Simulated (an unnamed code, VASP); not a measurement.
**MoS2 in two plane-wave programs**

Wanted: the spread between two codes on one cell, functional and k mesh. The cell is taken from a series of runs on this material, whose earlier steps may have relaxed, scaled, displaced or heated it; both programs get it as it stands.

Calculated with the unnamed code; plane waves, with VASP 6.6.1 beside it; LDA.

## Step 1: The starting structure

Symmetry: P-6m2, No. 187, hexagonal system. Conventional cell: a = 3.232 Å, b = 3.232 Å, c = 28.813 Å, α = 90.00°, β = 90.00°, γ = 120.00°. Mo has 6 S at 2.41 Å nearest. Nearest to Mo lie 6 S at 2.40 to 2.41 Å. S has 3 Mo at 2.41 Å nearest. Nearest to S lie 3 Mo at 2.41 Å. Nearest to S lie 3 Mo at 2.40 Å. Farther neighbours and most contacts between anions are not listed.

Structure file:

```xyz
9
Lattice="3.2318 0.0000 0.0000 -1.6159 2.7988 0.0000 0.0000 0.0000 28.8131" Properties=species:S:1:pos:R:3
Mo    1.6159    0.9329    0.0000
Mo    0.0000    1.8659   22.8636
Mo    0.0000    1.8659    5.9495
S     0.0000    1.8659    1.5175
S     1.6159    0.9329   24.3817
S     1.6159    0.9329    7.4645
S     0.0000    1.8659   27.2956
S     1.6159    0.9329   21.3487
S     1.6159    0.9329    4.4315
```

## Step 2: VASP: single point, LDA, pair 1

With cell and atoms fixed, the geometry can't cause a difference; cores, projectors, grids and the points listed under the comparison can.

Lines of VASP's logs that name or quote its potential files are left out.

File INCAR:

```
SYSTEM = MoS2
PREC = Accurate
ENCUT = 500
EDIFF = 1E-06
NELM = 120
ISMEAR = -1
SIGMA = 0.02
LREAL = .FALSE.
ALGO = Normal
GGA = PW92
NBANDS = 48
LASPH = .TRUE.
LORBIT = 11
LWAVE = .FALSE.
LCHARG = .FALSE.
ISIF = 2
GGA_COMPAT = .FALSE.
EFERMI = MIDGAP
KPAR = 2
```

File POSCAR:

```
MoS2
1.0
    3.2317757512      0.0000000000      0.0000000000
   -1.6158878756      2.7987998999      0.0000000000
    0.0000000000      0.0000000000     28.8131295970
Mo S
3 6
Direct
    0.6666666667      0.3333333333      0.0000000000
    0.3333333334      0.6666666666      0.7935136225
    0.3333333334      0.6666666666      0.2064863775
    0.3333333334      0.6666666666      0.0526677177
    0.6666666667      0.3333333333      0.8461993274
    0.6666666667      0.3333333333      0.2590650694
    0.3333333334      0.6666666666      0.9473322823
    0.6666666667      0.3333333333      0.7409349306
    0.6666666667      0.3333333333      0.1538006726
```

File KPOINTS:

```
Automatic mesh
0
Gamma
12 12 2
0 0 0
```

PAW data sets: Mo_sv and S (LDA family, release 64).

Run with:

```
$ mpirun -np 2 vasp_std
```

Numbers of over 12 decimals in the logs are rounded to 6 here.

Log:

```text
[banner, memory and clock lines left out]
running    2 mpi-ranks, on    1 nodes
 distrk:  each k-point on    1 cores,    2 groups
 distr:  one band on    1 cores,    1 groups

 POSCAR found type information on POSCAR MoS
 POSCAR found :  2 types and       9 ions
|                                                                             |
|               ----> ADVICE to this user running VASP <----                  |
|                                                                             |
|     You enforced a specific xc type in the INCAR file but a different       |
|     [... a line on the potential file left out ...]
|     I HOPE YOU KNOW WHAT YOU ARE DOING!                                     |
|                                                                             |

 LDA part: xc-table for (Slater(with rela. corr.)+PW92), standard interpolation
 POSCAR, INCAR and KPOINTS ok, starting setup
 FFT: planning ... GRIDC
 FFT: planning ... GRID_SOFT
 FFT: planning ... GRID
 WAVECAR not read
 entering main loop
       N       E                     dE             d eps       ncg     rms          rms(c)
DAV:   1     0.697808708462E+03    0.69781E+03   -0.41362E+04  4264   0.140E+03
DAV:   2    -0.273513299931E+02   -0.72516E+03   -0.70384E+03  4328   0.370E+02
DAV:   3    -0.759224789441E+02   -0.48571E+02   -0.47636E+02  4664   0.841E+01
DAV:   4    -0.776198904843E+02   -0.16974E+01   -0.16888E+01  4680   0.153E+01
DAV:   5    -0.776749883712E+02   -0.55098E-01   -0.55051E-01  4768   0.271E+00    0.415E+01
DAV:   6    -0.741643301836E+02    0.35107E+01   -0.30661E+01  4248   0.264E+01    0.149E+01
DAV:   7    -0.735153764718E+02    0.64895E+00   -0.12022E+01  4168   0.173E+01    0.104E+01
DAV:   8    -0.729877660726E+02    0.52761E+00   -0.19509E+00  4384   0.714E+00    0.260E+00
DAV:   9    -0.730015360084E+02   -0.13770E-01   -0.22304E-01  4704   0.170E+00    0.124E+00
DAV:  10    -0.729888527505E+02    0.12683E-01   -0.57791E-02  4520   0.125E+00    0.360E-01
DAV:  11    -0.729887034542E+02    0.14930E-03   -0.37244E-03  5136   0.288E-01    0.173E-01
DAV:  12    -0.729885413911E+02    0.16206E-03   -0.78146E-04  4496   0.125E-01    0.662E-02
DAV:  13    -0.729885770693E+02   -0.35678E-04   -0.10203E-04  4496   0.422E-02    0.431E-02
DAV:  14    -0.729886653465E+02   -0.88277E-04   -0.17251E-04  4344   0.514E-02    0.192E-02
DAV:  15    -0.729887299430E+02   -0.64596E-04   -0.17267E-05  4264   0.159E-02    0.140E-02
DAV:  16    -0.729888214989E+02   -0.91556E-04   -0.20846E-05  3776   0.130E-02    0.616E-03
DAV:  17    -0.729888818574E+02   -0.60359E-04   -0.15036E-05  3808   0.922E-03    0.506E-03
DAV:  18    -0.729889134147E+02   -0.31557E-04   -0.24730E-06  3440   0.402E-03    0.454E-03
DAV:  19    -0.729889410862E+02   -0.27671E-04   -0.91032E-07  2824   0.321E-03    0.207E-03
DAV:  20    -0.729889676767E+02   -0.26590E-04   -0.11693E-06  2904   0.250E-03    0.168E-03
DAV:  21    -0.729889849391E+02   -0.17262E-04   -0.51903E-07  2704   0.171E-03    0.184E-03
DAV:  22    -0.729889928329E+02   -0.78938E-05   -0.25441E-07  2584   0.958E-04    0.491E-04
DAV:  23    -0.729889961583E+02   -0.33254E-05   -0.13983E-07  2512   0.609E-04    0.519E-04
DAV:  24    -0.729889965176E+02   -0.35925E-06   -0.21501E-08  2352   0.405E-04
   1 F= -.72988997E+02 E0= -.72988996E+02  d E =-.141611E-06
```

OUTCAR, selected parts (step 2):

```text
ion  position               nearest neighbor table
   1  0.667  0.333  0.000-   4 2.41   7 2.41   4 2.41   7 2.41   4 2.41   7 2.41
   2  0.333  0.667  0.794-   8 2.40   8 2.40   8 2.40   5 2.41   5 2.41   5 2.41
   3  0.333  0.667  0.206-   6 2.40   6 2.40   6 2.40   9 2.41   9 2.41   9 2.41
   4  0.333  0.667  0.053-   1 2.41   1 2.41   1 2.41
   5  0.667  0.333  0.846-   2 2.41   2 2.41   2 2.41
   6  0.667  0.333  0.259-   3 2.40   3 2.40   3 2.40
   7  0.333  0.667  0.947-   1 2.41   1 2.41   1 2.41
   8  0.667  0.333  0.741-   2 2.40   2 2.40   2 2.40
   9  0.667  0.333  0.154-   3 2.41   3 2.41   3 2.41

  LATTYP: Found a hexagonal cell.
 ALAT       =     3.2317757512
 C/A-ratio  =     8.9155720617

 Subroutine GETGRP returns: Found 12 space group operations
 (whereof 12 operations were pure point group operations)

The static configuration has the point symmetry D_3h.

 Found     38 irreducible k-points:

   k-points           NKPTS =     38   k-points in BZ     NKDIM =     38   number of bands    NBANDS=     48

   dimension x,y,z NGX =    24 NGY =   24 NGZ =  210
   dimension x,y,z NGXF=    48 NGYF=   48 NGZF=  420

   ENCUT  =  500.0 eV  36.75 Ry    6.06 a.u.   5.89  5.89 52.53*2*pi/ulx,y,z

   NELECT =      78.0000    total number of electrons

 k-points in reciprocal lattice and weights: Automatic mesh
   0.00000000  0.00000000  0.00000000       0.003
   0.08333333  0.00000000  0.00000000       0.021
   0.16666667  0.00000000  0.00000000       0.021
   0.25000000  0.00000000  0.00000000       0.021
   0.33333333  0.00000000  0.00000000       0.021
   0.41666667  0.00000000  0.00000000       0.021
   0.50000000  0.00000000  0.00000000       0.010
   0.08333333  0.08333333  0.00000000       0.021
   0.16666667  0.08333333  0.00000000       0.042
[...]
0.33333333  0.25000000  0.50000000       0.042
   0.33333333  0.33333333  0.50000000       0.007

 average (electrostatic) potential at core
       1 -79.8749       2 -79.8723       3 -79.8723       4 -89.9347       5 -89.9285
       6 -89.9019       7 -89.9347       8 -89.9019       9 -89.9285

 E-fermi :   2.8588

 k-point     1 :       0.0000    0.0000    0.0000
  band No.  band energies     occupation
    ...
     35       0.1869      2.00000
     36       1.0864      2.00000
     37       1.7628      2.00000
     38       2.3602      2.00000
     39       2.6425      1.99996
     40       4.3693      0.00000
     41       4.3693      0.00000
     42       4.3892      0.00000
     43       4.3892      0.00000
     44       4.4006      0.00000
    ...

 k-point     2 :       0.0833    0.0000    0.0000
  band No.  band energies     occupation
    ...
     35       0.5800      2.00000
     36       1.2175      2.00000
     37       1.7301      2.00000
     38       2.2101      2.00000
     39       2.3933      2.00000
     40       4.2618      0.00000
     41       4.2810      0.00000
     42       4.3024      0.00000
     43       4.5035      0.00000
     44       4.5187      0.00000
    ...

 k-point     3 :       0.1667    0.0000    0.0000
  band No.  band energies     occupation
    ...
     35       0.7511      2.00000
     36       1.2123      2.00000
     37       1.5447      2.00000
     38       1.7318      2.00000
     39       1.7563      2.00000
     40       4.0308      0.00000
     41       4.1138      0.00000
     42       4.2088      0.00000
     43       4.2123      0.00000
     44       4.2454      0.00000
    ...

  Total       -9.3951881     -9.3951881     -0.0795209     -0.0000000      0.0000000     -0.0000000
  in kB      -57.7580553    -57.7580553     -0.4888644     -0.0000000      0.0000000     -0.0000000
  external PRESSURE =     -38.6683250 kB  Pullay stress =       0.0000000 kB

  energy-cutoff  :      500.00
  volume of cell :      260.62
      direct lattice vectors                 reciprocal lattice vectors
     3.231775751  0.000000000  0.000000000     0.309427410  0.178647998  0.000000000
    -1.615887876  2.798799900  0.000000000     0.000000000  0.357295997  0.000000000
     0.000000000  0.000000000 28.813129597     0.000000000  0.000000000  0.034706400

 POSITION                                       TOTAL-FORCE (eV/Angst)
 -----------------------------------------------------------------------------------
      1.61589      0.93293      0.00000        -0.000000      0.000000      0.000000
      0.00000      1.86587     22.86361         0.000000     -0.000000     -0.001048
      0.00000      1.86587      5.94952         0.000000      0.000000      0.001048
      0.00000      1.86587      1.51752        -0.000000      0.000000     -0.003811
      1.61589      0.93293     24.38165        -0.000000      0.000000     -0.003874
      1.61589      0.93293      7.46448        -0.000000      0.000000     -0.002589
      0.00000      1.86587     27.29561         0.000000      0.000000      0.003811
      1.61589      0.93293     21.34865        -0.000000     -0.000000      0.002589
      1.61589      0.93293      4.43148        -0.000000      0.000000      0.003874
 -----------------------------------------------------------------------------------
    total drift:                               -0.000002      0.000001      0.000000

  FREE ENERGIE OF THE ION-ELECTRON SYSTEM (eV)
  ---------------------------------------------------
  free  energy   TOTEN  =       -72.9889965176 eV

  energy  without entropy=      -72.9889963759  energy(sigma->0) =      -72.98899645

 total charge
# of ion       s       p       d       tot
------------------------------------------
    1        2.294   6.215   3.961  12.470
    2        2.294   6.215   3.961  12.470
    3        2.294   6.215   3.961  12.470
    4        1.361   2.327   0.000   3.689
    5        1.361   2.328   0.000   3.689
    6        1.360   2.333   0.000   3.692
    7        1.361   2.327   0.000   3.689
    8        1.360   2.333   0.000   3.692
    9        1.361   2.328   0.000   3.689
--------------------------------------------------
tot         15.047  32.621  11.882  59.551

[... 3 further parts left out ...]
```

The run ends at a pressure of -3.87 GPa, with forces up to 0.0039 eV/Å.

## Step 3: unnamed code: single point, LDA, pair 1

The unnamed code runs on its PAW soft_1 files.

The same cell, functional (in two slightly different forms), mesh and smearing now go to the unnamed code, which takes its cutoff from its data sets.

File input.yaml:

```yaml
crystal:
  lattice:
    - [3.2317757512, 0.0, 0.0]
    - [-1.6158878756, 2.7987998999, 0.0]
    - [0.0, 0.0, 28.813129597]
  atoms:
    - { symbol: Mo, position: [0.6666666667, 0.3333333333, 0.0] }
    - { symbol: Mo, position: [0.3333333333, 0.6666666667, 0.7935136225] }
    - { symbol: Mo, position: [0.3333333333, 0.6666666667, 0.2064863775] }
    - { symbol: S, position: [0.3333333333, 0.6666666667, 0.0526677177] }
    - { symbol: S, position: [0.6666666667, 0.3333333333, 0.8461993274] }
    - { symbol: S, position: [0.6666666667, 0.3333333333, 0.2590650694] }
    - { symbol: S, position: [0.3333333333, 0.6666666667, 0.9473322823] }
    - { symbol: S, position: [0.6666666667, 0.3333333333, 0.7409349306] }
    - { symbol: S, position: [0.6666666667, 0.3333333333, 0.1538006726] }
kpoints:
  mp_grid: { grid: [12, 12, 2] }
  band_path:
    path:
      - [0.0, 0.0, 0.0]
      - [0.5, 0.0, 0.0]
      - [0.33333333, 0.33333333, 0.0]
      - [0.0, 0.0, 0.5]
      - [0.5, 0.0, 0.5]
      - [0.33333333, 0.33333333, 0.5]
    npoints: 1
hamiltonian:
  xc: lda
  pseudopotentials: { kind: paw, paw: { folder: soft_1 }, xc_functional: pbe }
scf:
  occupations: { method: fermi_dirac, width: 0.02 }
  n_extra_bands: 7
output:
  eigenvalues: true
  forces: true
  stress: true
  write_density: true
  write_potential: true
  elf: true
  volumetric_format: npy
```

Run with:

```
$ dft run input.yaml --threads 3 --pin off --max-ram 92160MiB --backend cuda --events-out ev --progress --plain --runs-dir out --devices 1 --max-vram 13GiB
```

Log:

```text
scf.n_extra_bands = 7 over 39 filled bands (N_el = 78.0): the run solves 46 bands
GPUs: using 1 of 1 available (devices: 1).
Engine: dft, x86_64-unknown-linux-gnu
Pseudopotentials: kind: paw
Pseudopotential: Mo, paw, valence charge 14, recommended cutoff 420 eV (normal), soft_1/Mo.paw
Pseudopotential: S, paw, valence charge 6, recommended cutoff 420 eV (normal), soft_1/S.paw
Functional definition: SPW92
  exchange = slater_x
  correlation = pw_c
device memory: the entry about to start is reckoned to put 5.5 GiB on a device that reports 37.0 GiB free (of which the cap on the GPU budget leaves the run 13.0 GiB)
GPU FFT provider: cuFFT
GPU libraries: cuBLAS 13.8.2, cuFFT 12.4.0, cuSOLVER 12.3.4
Crystal: 9 atoms, lattice volume = 260.617 Å³
Basis set: ecut = 420 eV, 5173 PW (Γ)
Bands: 46, of which v1, the nominal top of the filled ones, is band 39 counted from 1 (38 counted from 0)
Symmetry: 12 space group operations
Space group: P-6m2 (ITA 187), of the structure as read, at distance tolerance 6.4e-5 Å
k-points: 38 of 288 (time reversal used)
Non-local potential: Mo, projectors of the file, l = 0: 3, l = 1: 2, l = 2: 2, l = 3: 1
Non-local potential: S, projectors of the file, l = 0: 2, l = 1: 2, l = 2: 1
PAW form: soft (Blöchl's): semilocal exchange-correlation on the pseudo side does not see the compensation charge
PAW frozen core: Mo, regenerated for the run's functional, and the local potential with it (the file was generated under x = pbe(κ = 0.804, μ = 0.219515), c = pbe(β = 0.066725))
PAW frozen core: S, regenerated for the run's functional, and the local potential with it (the file was generated under x = pbe(κ = 0.804, μ = 0.219515), c = pbe(β = 0.066725))
PAW one-centre angular grid: Mo, 590 points (default); XC on 64 Gauss nodes
PAW one-centre angular grid: S, 110 points (default); XC on 64 Gauss nodes
Initial density: superposition of atomic densities (neutral atoms: chi_scale 0, normalization atom)
Initial wavefunctions: pseudopotential atomic-orbital guess
GPU buffer pool allocated for 115200 grid points (all kernels)
GPU transforms: local potential and band sums: pruned to the plane-wave sphere, on 24×24×200
Functional: x = slater, c = lda
SCF iter   1: F=—  HF=-19758.987927 eV  |F-HF|=—  |Δ(HF+E_count)|=         —  Δρ=7.04e-2  dr2=2.00e1  ethr=3.10e-3  ⟨swp⟩=8.5  Hψ=8950  notcnv=0
preconditioner: auto → Resta (q_TF=auto, 2.231 Å⁻¹)  ε∞=5.1  [insulator: Δε(μ)=0.772 eV  Ē_g=8.397 eV  σ=0.020 eV  W_gap=1.00  n_scr=20 (ndim 8)  ℏωp=16.9 eV  f_vac=0.368  D(μ)=0.00/eV (n_scr^D=0)  ε∞_Penn≈5.1  vacuum switching on, ρ_ref=5.1e-3 e/Å³]
SCF iter   2: F=—  HF=-19755.134495 eV  |F-HF|=—  |Δ(HF+E_count)|=    3.85e0  Δρ=2.87e-2  dr2=5.14e0  ethr=3.10e-3  ⟨swp⟩=4.0  Hψ=4468  notcnv=0  defer=58
preconditioner: auto → LDOS  [insulator: Δε(μ)=0.080 eV  Ē_g=7.249 eV  σ=0.020 eV  W_gap=0.69  n_scr=20 (ndim 8)  ℏωp=16.9 eV  f_vac=0.370  D(μ)=0.31/eV (n_scr^D=4)  ε∞_Penn≈6.4  β→1.0]
SCF iter   3: F=—  HF=-19754.996576 eV  |F-HF|=—  |Δ(HF+E_count)|=   1.38e-1  Δρ=1.95e-2  dr2=4.26e0  ethr=3.10e-3  ⟨swp⟩=4.3  Hψ=4098  notcnv=0  defer=40
SCF iter   4: F=—  HF=-19754.435862 eV  |F-HF|=—  |Δ(HF+E_count)|=   5.61e-1  Δρ=8.92e-3  dr2=1.16e0  ethr=3.10e-3  ⟨swp⟩=3.3  Hψ=3186  notcnv=0  defer=52
SCF iter   5: F=—  HF=-19754.348936 eV  |F-HF|=—  |Δ(HF+E_count)|=   8.69e-2  Δρ=4.54e-3  dr2=4.40e-1  ethr=1.48e-3  ⟨swp⟩=3.7  Hψ=3502  notcnv=0  defer=50
SCF iter   6: F=—  HF=-19754.317996 eV  |F-HF|=—  |Δ(HF+E_count)|=   3.09e-2  Δρ=2.47e-3  dr2=1.25e-1  ethr=5.65e-4  ⟨swp⟩=2.7  Hψ=2199  notcnv=0  defer=45
SCF iter   7: F=—  HF=-19754.305538 eV  |F-HF|=—  |Δ(HF+E_count)|=   1.25e-2  Δρ=6.08e-4  dr2=6.05e-3  ethr=1.60e-4  ⟨swp⟩=3.2  Hψ=2619  notcnv=0  defer=44
SCF iter   8: F=—  HF=-19754.304806 eV  |F-HF|=—  |Δ(HF+E_count)|=   7.32e-4  Δρ=1.54e-4  dr2=2.44e-4  ethr=7.75e-6  ⟨swp⟩=2.2  Hψ=2785  notcnv=0  defer=44
SCF iter   9: F=—  HF=-19754.304751 eV  |F-HF|=—  |Δ(HF+E_count)|=   5.42e-5  Δρ=4.89e-5  dr2=1.11e-5  ethr=3.12e-7  ⟨swp⟩=2.7  Hψ=2931  notcnv=0  defer=44
SCF iter  10: F=—  HF=-19754.304816 eV  |F-HF|=—  |Δ(HF+E_count)|=   6.43e-5  Δρ=1.23e-5  dr2=3.41e-7  ethr=1.43e-8  ⟨swp⟩=3.2  Hψ=3598  notcnv=0  defer=44
SCF iter  11: F=-19754.304816 eV  HF=-19754.304816 eV  |F-HF|=7.04e-8  |Δ(HF+E_count)|=   2.22e-8  Δρ=4.22e-6  dr2=8.49e-8  ethr=1.28e-10  ⟨swp⟩=20.6  Hψ=17063  notcnv=0
SCF 1 converged in 11 iterations: F = -19754.304816 eV  dr2 = 8.49e-8
  greatest PAW one-centre occupation: 0.998 electrons in one spin orbital (limit 2), on the Mo atom at site 2 (counted from 0), in its partial waves of l = 0
device memory: the entry about to start is reckoned to put 3.8 GiB on a device that reports 41.3 GiB free (of which the cap on the GPU budget leaves the run 13.0 GiB)
NSCF: frozen V_eff on 6 k-points
WARN: The output density's exchange-correlation potential varies sharply where the density is thin. Do not read a vacuum level from v_tot or v_xc, or from such a field of the output density. On a cell that repeats whose density bears no net charge and no dipole along the vacuum's axis use v_es (v_loc + v_h of the components); under efield.dipole_correction with no amplitude use v_es + v_field, which holds any externa [...]
SCF converged after 11 iterations
Free energy (F): -19754.304816 eV
Harris-Foulkes:  -19754.304816 eV  (|F-HF|=7.04e-8)
Internal energy: -19754.304815 eV  (E = F + TS)
E sigma→0 (E₀):  -19754.304816 eV
Entropy (-TS):   -0.000000 eV (-0.000 meV/atom)
Fermi energy:    4.890716 eV
--- Per-component energies (eV) ---
  E_band       = -969.207744
  E_kinetic    = 1902.446253
  E_local      = -52434.020773  (includes V_loc(G=0)·N_el)
  E_nonlocal   = 672.470813
  E_hartree    = 25297.568788
  E_xc         = -1054.691855
  E_vxc        = -1155.566279  (∫ρ·V_xc dr)
  E_paw        = -12760.092994  (= ΣΔE_a)
  E_vpaw       = -549.655264  (= ΣTr[D̂ρ^β])
  E_aug_tail   = 0.000123  (compensation charges beyond the density's cutoff)
  E_ewald      = 18619.677197
  E_core_change = 2.337633  (= ΣΔE_core)
  E_smearing   = -0.000000  (= −TS)
  E_closure    = 0.000000  (closes the sum)
  Σ components = -19754.304816   (vs F -19754.304816, Δ=0.00e0)
--- Forces (eV/Å), atoms counted from 1 ---
  atom   1  Mo     0.00000000     0.00000000     0.00000000
  atom   2  Mo    -0.00000000    -0.00000000    -0.00054088
  atom   3  Mo    -0.00000000    -0.00000000     0.00054088
  atom   4  S      0.00000000     0.00000000    -0.00045563
  atom   5  S     -0.00000000    -0.00000000    -0.00064361
  atom   6  S     -0.00000000    -0.00000000    -0.00073783
  atom   7  S      0.00000000     0.00000000     0.00045563
  atom   8  S     -0.00000000    -0.00000000     0.00073783
  atom   9  S     -0.00000000    -0.00000000     0.00064361
  max |Σ_I F_I| component: 2.13e-16 eV/Å
--- Stress (GPa, compression-positive) ---
       -5.771015       0.000000      -0.000000
        0.000000      -5.771015      -0.000000
       -0.000000      -0.000000       0.001045
  P = ⅓ Tr σ = -3.8470 GPa (-38.470 kbar)
--- Band table (eV; the first three rows and the last of 38) ---
  k-point 0: bands = [... 35 lower, 3.1226, 3.7977, 4.3981, 4.6808, 6.3991, 6.3991, 6.4190, 6.4190, ... 3 higher]
  k-point 1: bands = [... 35 lower, 3.1226, 3.7977, 4.3981, 4.6808, 6.3991, 6.3991, 6.4190, 6.4190, ... 3 higher]
  k-point 2: bands = [... 35 lower, 3.2540, 3.7653, 4.2483, 4.4313, 6.2894, 6.3083, 6.3292, 6.5335, ... 3 higher]
  k-point 37: bands = [... 35 lower, 1.9707, 3.5905, 3.6581, 3.7210, 5.1350, 5.1372, 5.1372, 6.4967, ... 3 higher]
```

Wall time 8.9 s (1 × NVIDIA H100 80GB HBM3 (shared by up to 6 runs) with 3 threads of AMD EPYC 7R13 (Zen 3), shared host); peak memory 1.1 GiB.

In the SCF lines HF is the Harris–Foulkes energy and dr2 the Hartree energy of the density residual, in eV; the loop may stop once dr2 is under the threshold and the program's other checks hold. Hψ counts applications of the Hamiltonian.

## Step 4: Comparison

Known differences besides the potentials themselves: the cutoff is 420 eV in the unnamed code and 500 eV in VASP; VASP's log shows a relativistic correction to its local exchange, the unnamed code's none. Total energies have different zeros and are not compared.

Compared:

```
              quantity  unnamed  VASP  difference
        pressure (GPa)   -3.85  -3.87       +0.02
gap on the k mesh (eV)   0.454  0.467      -0.013
```

The largest component of a force difference here is 3 meV/Å. A gap on the mesh is an upper bound, since the band edges may lie between its points.

(Part 1 of 2 ends here.)

[Lines on the potential files, build, host, timing and source positions are cut from VASP's logs without a mark.]

[Logs are printed without paths, hosts, clocks, repeated set-up lines and the standing remarks that a program may print on its own settings, such as how far it seeks lower states.]

[Hosts, paths, dates, database ids (printed as entryN), source tags and the programs' standing remarks are cut or masked in the printed files.]

[VASP runs that did not converge can be left out without a line of their own.]
